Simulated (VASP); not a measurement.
# La2Ti2O7 (Fd-3m) in VASP: electric field gradients with r2SCAN

Aim: the electric field gradients of La2Ti2O7 with r2SCAN.

Everything below comes from runs of VASP 6.6.1. Logs are shortened: lines on timing, memory, paths and dates and some standing lists are left out, and cuts for length are marked.

**1. The cell of the first run**

Symmetry: Fd-3m, No. 227, cubic system. The conventional cell has a = 10.487 Å, b = 10.487 Å, c = 10.487 Å, α = 90.00°, β = 90.00°, γ = 90.00°. Within 3.0 Å of La (site symmetry -3m) lie 8 O at 2.27 to 2.62 Å. Within 2.7 Å of Ti (site symmetry -3m) lie 6 O at 2.01 Å. O (site symmetry -43m) has 4 La at 2.27 Å within 3.0 Å. O (site symmetry 2mm) has 2 Ti at 2.01 Å and 2 La at 2.62 Å within 2.7 Å.

**2. Electric field gradients, r2SCAN**

POSCAR

```
La2Ti2O7
1.0
    0.0000000000      5.2435100000      5.2435100000
    5.2435100000      0.0000000000      5.2435100000
    5.2435100000      5.2435100000      0.0000000000
La Ti O
4 4 14
Direct
    0.1250000000      0.1250000000      0.6250000000
    0.1250000000      0.6250000000      0.1250000000
    0.6250000000      0.1250000000      0.1250000000
    0.1250000000      0.1250000000      0.1250000000
    0.6250000000      0.6250000000      0.1250000000
    0.6250000000      0.1250000000      0.6250000000
    0.1250000000      0.6250000000      0.6250000000
    0.6250000000      0.6250000000      0.6250000000
    0.2500000000      0.2500000000      0.2500000000
    0.0000000000      0.0000000000      0.0000000000
    0.5521610000      0.9478390000      0.5521610000
    0.3021610000      0.6978390000      0.3021610000
    0.5521610000      0.5521610000      0.9478390000
    0.9478390000      0.5521610000      0.5521610000
    0.5521610000      0.9478390000      0.9478390000
    0.9478390000      0.9478390000      0.5521610000
    0.9478390000      0.5521610000      0.9478390000
    0.6978390000      0.3021610000      0.3021610000
    0.3021610000      0.6978390000      0.6978390000
    0.6978390000      0.3021610000      0.6978390000
    0.3021610000      0.3021610000      0.6978390000
    0.6978390000      0.6978390000      0.3021610000
```

INCAR.step1

```
PREC = Accurate ; ENCUT = 520
ISMEAR = -1 ; SIGMA = 0.02
LREAL = Auto ; LASPH = T
NELM = 100 ; NBANDS = 105
GGA = PE ; ALGO = Normal
EDIFF = 1E-4 ; LWAVE = T
LCHARG = F
```

INCAR.step2

```
PREC = Accurate ; ENCUT = 520
EDIFF = 1E-8 ; ISMEAR = -1
SIGMA = 0.02 ; LREAL = Auto
LASPH = T ; NELM = 100
ALGO = Normal ; ISIF = 2
LWAVE = F ; LCHARG = F
METAGGA = R2SCAN ; LMIXTAU = T
LEFG = T ; NBANDS = 105
ISTART = 1
```

KPOINTS

```
regular mesh
0
Gamma
  4 4 4
```

Potentials or basis: VASP PAW PBE potentials, release 64 (La, Ti_sv, O).

On the command line:

```sh
> cat potpaw_PBE.64/La/POTCAR potpaw_PBE.64/Ti_sv/POTCAR potpaw_PBE.64/O/POTCAR > POTCAR
> cp INCAR.step1 INCAR
> mpirun -np 1 vasp_std > vasp.out
> cp INCAR.step2 INCAR
> mpirun -np 1 vasp_std > vasp.out
```

OUTCAR:

```text
PREC = Accurate
   ENCUT = 520
   EDIFF = 1E-8
   ISMEAR = -1
   LREAL = Auto
   LASPH = T
   NELM = 100
   ISIF = 2
   METAGGA = R2SCAN
   ISTART = 1

 ion  position               nearest neighbor table
   1  0.125  0.125  0.625-   9 2.27  10 2.27  11 2.62  14 2.62  16 2.62  19 2.62  20 2.62  21 2.62

   2  0.125  0.625  0.125-   9 2.27  10 2.27  13 2.62  14 2.62  19 2.62  22 2.62  12 2.62  17 2.62

   3  0.625  0.125  0.125-   9 2.27  10 2.27  11 2.62  13 2.62  20 2.62  22 2.62  15 2.62  18 2.62
[... 7 lines left out ...]
   9  0.250  0.250  0.250-   1 2.27   2 2.27   3 2.27   4 2.27
  10  0.000  0.000  0.000-   1 2.27   2 2.27   3 2.27   4 2.27
  11  0.552  0.948  0.552-   6 2.01   8 2.01   3 2.62   1 2.62
  12  0.302  0.698  0.302-   5 2.01   7 2.01   2 2.62   4 2.62
  13  0.552  0.552  0.948-   5 2.01   8 2.01   2 2.62   3 2.62
  14  0.948  0.552  0.552-   7 2.01   8 2.01   2 2.62   1 2.62
  15  0.552  0.948  0.948-   5 2.01   6 2.01   3 2.62   4 2.62
  16  0.948  0.948  0.552-   6 2.01   7 2.01   1 2.62   4 2.62
  17  0.948  0.552  0.948-   5 2.01   7 2.01   2 2.62   4 2.62
  18  0.698  0.302  0.302-   5 2.01   6 2.01   3 2.62   4 2.62
  19  0.302  0.698  0.698-   7 2.01   8 2.01   2 2.62   1 2.62
  20  0.698  0.302  0.698-   6 2.01   8 2.01   3 2.62   1 2.62
  21  0.302  0.302  0.698-   6 2.01   7 2.01   1 2.62   4 2.62
  22  0.698  0.698  0.302-   5 2.01   8 2.01   2 2.62   3 2.62

  LATTYP: Found a face centered cubic cell.
 ALAT       =    10.4870200000

  Lattice vectors:

 A1 = (   0.0000000000,   5.2435100000,   5.2435100000)
 A2 = (   5.2435100000,   0.0000000000,   5.2435100000)
 A3 = (   5.2435100000,   5.2435100000,   0.0000000000)

Analysis of symmetry for initial positions (statically):
=====================================================================
 Subroutine PRICEL returns:
 Original cell was already a primitive cell.

 Routine SETGRP: Setting up the symmetry group for a
 face centered cubic supercell.

 Subroutine GETGRP returns: Found 48 space group operations
 (whereof 24 operations were pure point group operations)
 out of a pool of 48 trial point group operations.

The static configuration has the point symmetry T_d .
 The point group associated with its full space group is O_h .

Analysis of symmetry for dynamics (positions and initial velocities):
=====================================================================
 Subroutine PRICEL returns:
 Original cell was already a primitive cell.

 Routine SETGRP: Setting up the symmetry group for a
 face centered cubic supercell.

 Subroutine GETGRP returns: Found 48 space group operations
 (whereof 24 operations were pure point group operations)
 out of a pool of 48 trial point group operations.

The dynamic configuration has the point symmetry T_d .
 The point group associated with its full space group is O_h .

 Subroutine INISYM returns: Found 48 space group operations
 (whereof 24 operations are pure point group operations),
 and found     1 'primitive' translations

----------------------------------------------------------------------------------------

                                     Primitive cell

  volume of cell :     288.3343

  direct lattice vectors                    reciprocal lattice vectors
     0.000000000  5.243510000  5.243510000    -0.095355973  0.095355973  0.095355973
     5.243510000  0.000000000  5.243510000     0.095355973 -0.095355973  0.095355973
     5.243510000  5.243510000  0.000000000     0.095355973  0.095355973 -0.095355973

  length of vectors
     7.415442956  7.415442956  7.415442956     0.165161391  0.165161391  0.165161391

  position of ions in fractional coordinates (direct lattice)
     0.125000000  0.125000000  0.625000000
     0.125000000  0.625000000  0.125000000
     0.625000000  0.125000000  0.125000000
     0.125000000  0.125000000  0.125000000
     0.625000000  0.625000000  0.125000000
     0.625000000  0.125000000  0.625000000
[... 14 lines left out ...]
     0.302161000  0.302161000  0.697839000
     0.697839000  0.697839000  0.302161000

  ion indices of the primitive-cell ions
   primitive index   ion index
                 1           1
                 2           2
[... 82 lines left out ...]
   ISYM   =      2    0-nonsym 1-usesym 2-fastsym
   POTIM  = 0.5000    time-step for ionic-motion
   TEBEG  =    0.0;   TEEND  =   0.0 temperature during run
   PSTRESS=    0.0 pullay stress
   NELECT =     176.0000    total number of electrons
   NUPDOWN=      -1.0000    fix difference up-down
   EMIN   =  10.00;   EMAX   =-10.00  energy-range for DOS
   EFERMI =   0.00;   METHOD = LEGACY
   ISMEAR =    -1;   SIGMA  =   0.02  broadening in eV -4-tet -1-fermi 0-gaus
   EFERMI_NEDOS =   21; number of points for ismear=-14 and -15
   IALGO  =     38    algorithm
   IMIX   =      4    mixing-type and parameters
     AMIX     =   0.40;   BMIX     =  1.00
     AMIX_MAG =   1.60;   BMIX_MAG =  1.00
  volume/ion in A,a.u.               =      13.11        88.44
  Fermi-wavevector in a.u.,A,eV,Ry     =   1.388717  2.624294 26.239295  1.928534
  Thomas-Fermi vector in A             =   2.512816
   LORBIT       =      0    0 simple, 1 ext, 2 COOP (PROOUT), +10 PAW based schemes
   METAGGA = R2SCAN    functional components
   LHFCALC =     F    Hartree Fock is set to
   AEXX    =    0.0000 exact exchange contribution
   IVDW    =     0    specifies the selected vdW correction
   LEPSILON=     F    determine dielectric tensor
   LRPA    =     F    only Hartree local field effects (RPA)
 non-spin polarized calculation
  energy-cutoff  :      520.00
  volume of cell :      288.33
 maximum number of plane-waves:      7799
   NGX = 27   NGY = 27   NGZ = 27

 number of electron     176.0000059 magnetization

 Free energy of the ion-electron system (eV)
  ---------------------------------------------------
  ext. energy  EPLUGINS =         0.00000000
  ---------------------------------------------------
  free energy    TOTEN  =      -333.87966014 eV

  energy without entropy =     -333.87966014  energy(sigma->0) =     -333.87966014

 E-fermi :   5.6622     XC(G=0): -11.5803

 val. band max:        5.1067791692   @ k =   0.0000   0.0000   0.0000
 cond. band min:       8.3297521117   @ k =   0.0000   0.0000   0.0000
 fundamental gap:      3.2229729425
 Fermi energy:         5.6622222847

 k-point     1 :       0.0000    0.0000    0.0000
  band No.  band energies     occupation
      1     -53.4716      2.00000
      2     -53.4663      2.00000
      3     -53.4663      2.00000
      4     -53.4663      2.00000
      5     -28.6771      2.00000
      6     -28.6680      2.00000
[... 813 lines left out ...]
     99       9.5133      0.00000
    100       9.5133      0.00000
 [bands above 100 left out]

------------------------ aborting loop because EDIFF is reached ----------------------------------------

  FORCE on cell =-STRESS in cart. coord.  units (eV):
  Direction    XX          YY          ZZ          XY          YZ          ZX
  --------------------------------------------------------------------------------------
  -------------------------------------------------------------------------------------
  Total       -5.6160841     -5.6160841     -5.6160841     -0.0000000      0.0000000      0.0000000
  in kB      -31.2067032    -31.2067032    -31.2067032     -0.0000000      0.0000000      0.0000000
  external PRESSURE =     -31.2067032 kB  Pullay stress =       0.0000000 kB

 VOLUME and BASIS-vectors are now :
 -----------------------------------------------------------------------------
  energy-cutoff  :      520.00
  volume of cell :      288.33
      direct lattice vectors                 reciprocal lattice vectors
     0.000000000  5.243510000  5.243510000    -0.095355973  0.095355973  0.095355973
     5.243510000  0.000000000  5.243510000     0.095355973 -0.095355973  0.095355973
     5.243510000  5.243510000  0.000000000     0.095355973  0.095355973 -0.095355973

 POSITION                                       TOTAL-FORCE (eV/Angst)
 -----------------------------------------------------------------------------------
      3.93263      3.93263      1.31088         0.000000      0.000000      0.000000
      3.93263      1.31088      3.93263         0.000000      0.000000      0.000000
      1.31088      3.93263      3.93263         0.000000      0.000000      0.000000
      1.31088      1.31088      1.31088         0.000000      0.000000      0.000000
      3.93263      3.93263      6.55439         0.000000      0.000000      0.000000
      3.93263      6.55439      3.93263         0.000000      0.000000      0.000000
[... 14 lines left out ...]
      5.24351      5.24351      3.16877         0.000000      0.000000      0.100770
      5.24351      5.24351      7.31825         0.000000      0.000000     -0.100770
 -----------------------------------------------------------------------------------
    total drift:                                0.000000      0.000000     -0.000000

  FREE ENERGIE OF THE ION-ELECTRON SYSTEM (eV)
  ---------------------------------------------------
  free  energy   TOTEN  =      -333.8796601420 eV

  energy  without entropy=     -333.8796601420  energy(sigma->0) =     -333.87966014

 Electric field gradients (V/A^2)
---------------------------------------------------------------------
 ion       V_xx      V_yy      V_zz      V_xy      V_xz      V_yz
---------------------------------------------------------------------
   1      -0.000    -0.000     0.000  -104.088   104.089   104.089
   2      -0.000     0.000    -0.000   104.089  -104.088   104.089
   3       0.000    -0.000    -0.000   104.089   104.089  -104.088
   4       0.000    -0.000    -0.000  -104.088  -104.088  -104.088
   5       0.000     0.000    -0.000     9.859    -9.862    -9.862
   6       0.000    -0.000     0.000    -9.862     9.859    -9.862
[... 14 lines left out ...]
  21      -0.911    -0.911     1.821   -10.966     0.001     0.001
  22      -0.911    -0.911     1.821    10.967     0.001     0.001
---------------------------------------------------------------------

 Electric field gradients after diagonalization (V/A^2)
 (convention: |V_zz| > |V_xx| > |V_yy|)
----------------------------------------------------------------------
 ion       V_xx      V_yy      V_zz     asymmetry (V_yy - V_xx)/ V_zz
----------------------------------------------------------------------
   1     104.090   104.088  -208.177       0.000
   2     104.090   104.088  -208.177       0.000
   3     104.090   104.088  -208.177       0.000
   4     104.088   104.088  -208.177       0.000
   5      -9.864    -9.859    19.722       0.000
   6      -9.864    -9.859    19.722       0.000
[... 14 lines left out ...]
  21      10.055     1.821   -11.876       0.693
  22      10.057     1.821   -11.878       0.693
----------------------------------------------------------------------

           NMR quadrupolar parameters

 Cq : quadrupolar parameter    Cq=e*Q*V_zz/h
 eta: asymmetry parameters     (V_yy - V_xx)/ V_zz
 Q  : nuclear electric quadrupole moment in mb (millibarn)
----------------------------------------------------------------------
 ion       Cq(MHz)       eta       Q (mb)
----------------------------------------------------------------------
   1      -0.503       0.000       1.000
   2      -0.503       0.000       1.000
   3      -0.503       0.000       1.000
   4      -0.503       0.000       1.000
   5       0.048       0.000       1.000
   6       0.048       0.000       1.000
[... 14 lines left out ...]
  21      -0.029       0.693       1.000
  22      -0.029       0.693       1.000
----------------------------------------------------------------------
```

Run time: 62 min. Hardware: 1 thread of Intel Xeon Platinum 8375C at 2.90GHz (Ice Lake), shared host; peak memory 0.57 GiB.

Results:

```yaml
Free_energy: -333.8797 eV
Pressure: -3.1 GPa
Largest_force: 0.101 eV/Å
Band_gap_on_the_k_mesh: 3.22 eV, direct
```

Forces in eV/Å, atoms in the order of the input:
```
La   0.000  0.000  0.000
La   0.000  0.000  0.000
La   0.000  0.000  0.000
La   0.000  0.000  0.000
Ti   0.000  0.000  0.000
Ti   0.000  0.000  0.000
Ti   0.000  0.000  0.000
Ti   0.000  0.000  0.000
O    0.000  0.000  0.000
O    0.000  0.000  0.000
O    0.000  0.101  0.000
O    0.000  0.101  0.000
O    0.000  0.000  0.101
O    0.101  0.000  0.000
O   -0.101  0.000  0.000
O    0.000  0.000 -0.101
O    0.000 -0.101  0.000
O    0.101  0.000  0.000
O   -0.101  0.000  0.000
O    0.000 -0.101  0.000
O    0.000  0.000  0.101
O    0.000  0.000 -0.101
```

Electric field gradients, principal values (V/Å²):
```csv
atom,least,middle,greatest (by size)
1 La,104.088,104.090,-208.177
2 La,104.088,104.090,-208.177
3 La,104.088,104.090,-208.177
4 La,104.088,104.088,-208.177
5 Ti,-9.859,-9.864,19.722
6 Ti,-9.859,-9.864,19.722
7 Ti,-9.859,-9.864,19.722
8 Ti,-9.859,-9.859,19.718
9 O,-0.002,-0.002,0.003
10 O,-0.002,-0.002,0.003
11 O,1.821,10.057,-11.878
12 O,1.821,10.055,-11.876
13 O,1.821,10.057,-11.878
14 O,1.821,10.057,-11.878
15 O,1.821,10.055,-11.876
16 O,1.821,10.055,-11.876
17 O,1.821,10.055,-11.876
18 O,1.821,10.055,-11.876
19 O,1.821,10.057,-11.878
20 O,1.821,10.057,-11.878
21 O,1.821,10.055,-11.876
22 O,1.821,10.057,-11.878
```

Caveat: without QUAD_EFG the Cq values of the log hold for a quadrupole moment of 1 mb, not for the nuclei; the PAW data sets were made with another functional, which shifts forces and pressure a little; spin-orbit coupling is left out, which moves the levels of the heavy elements.
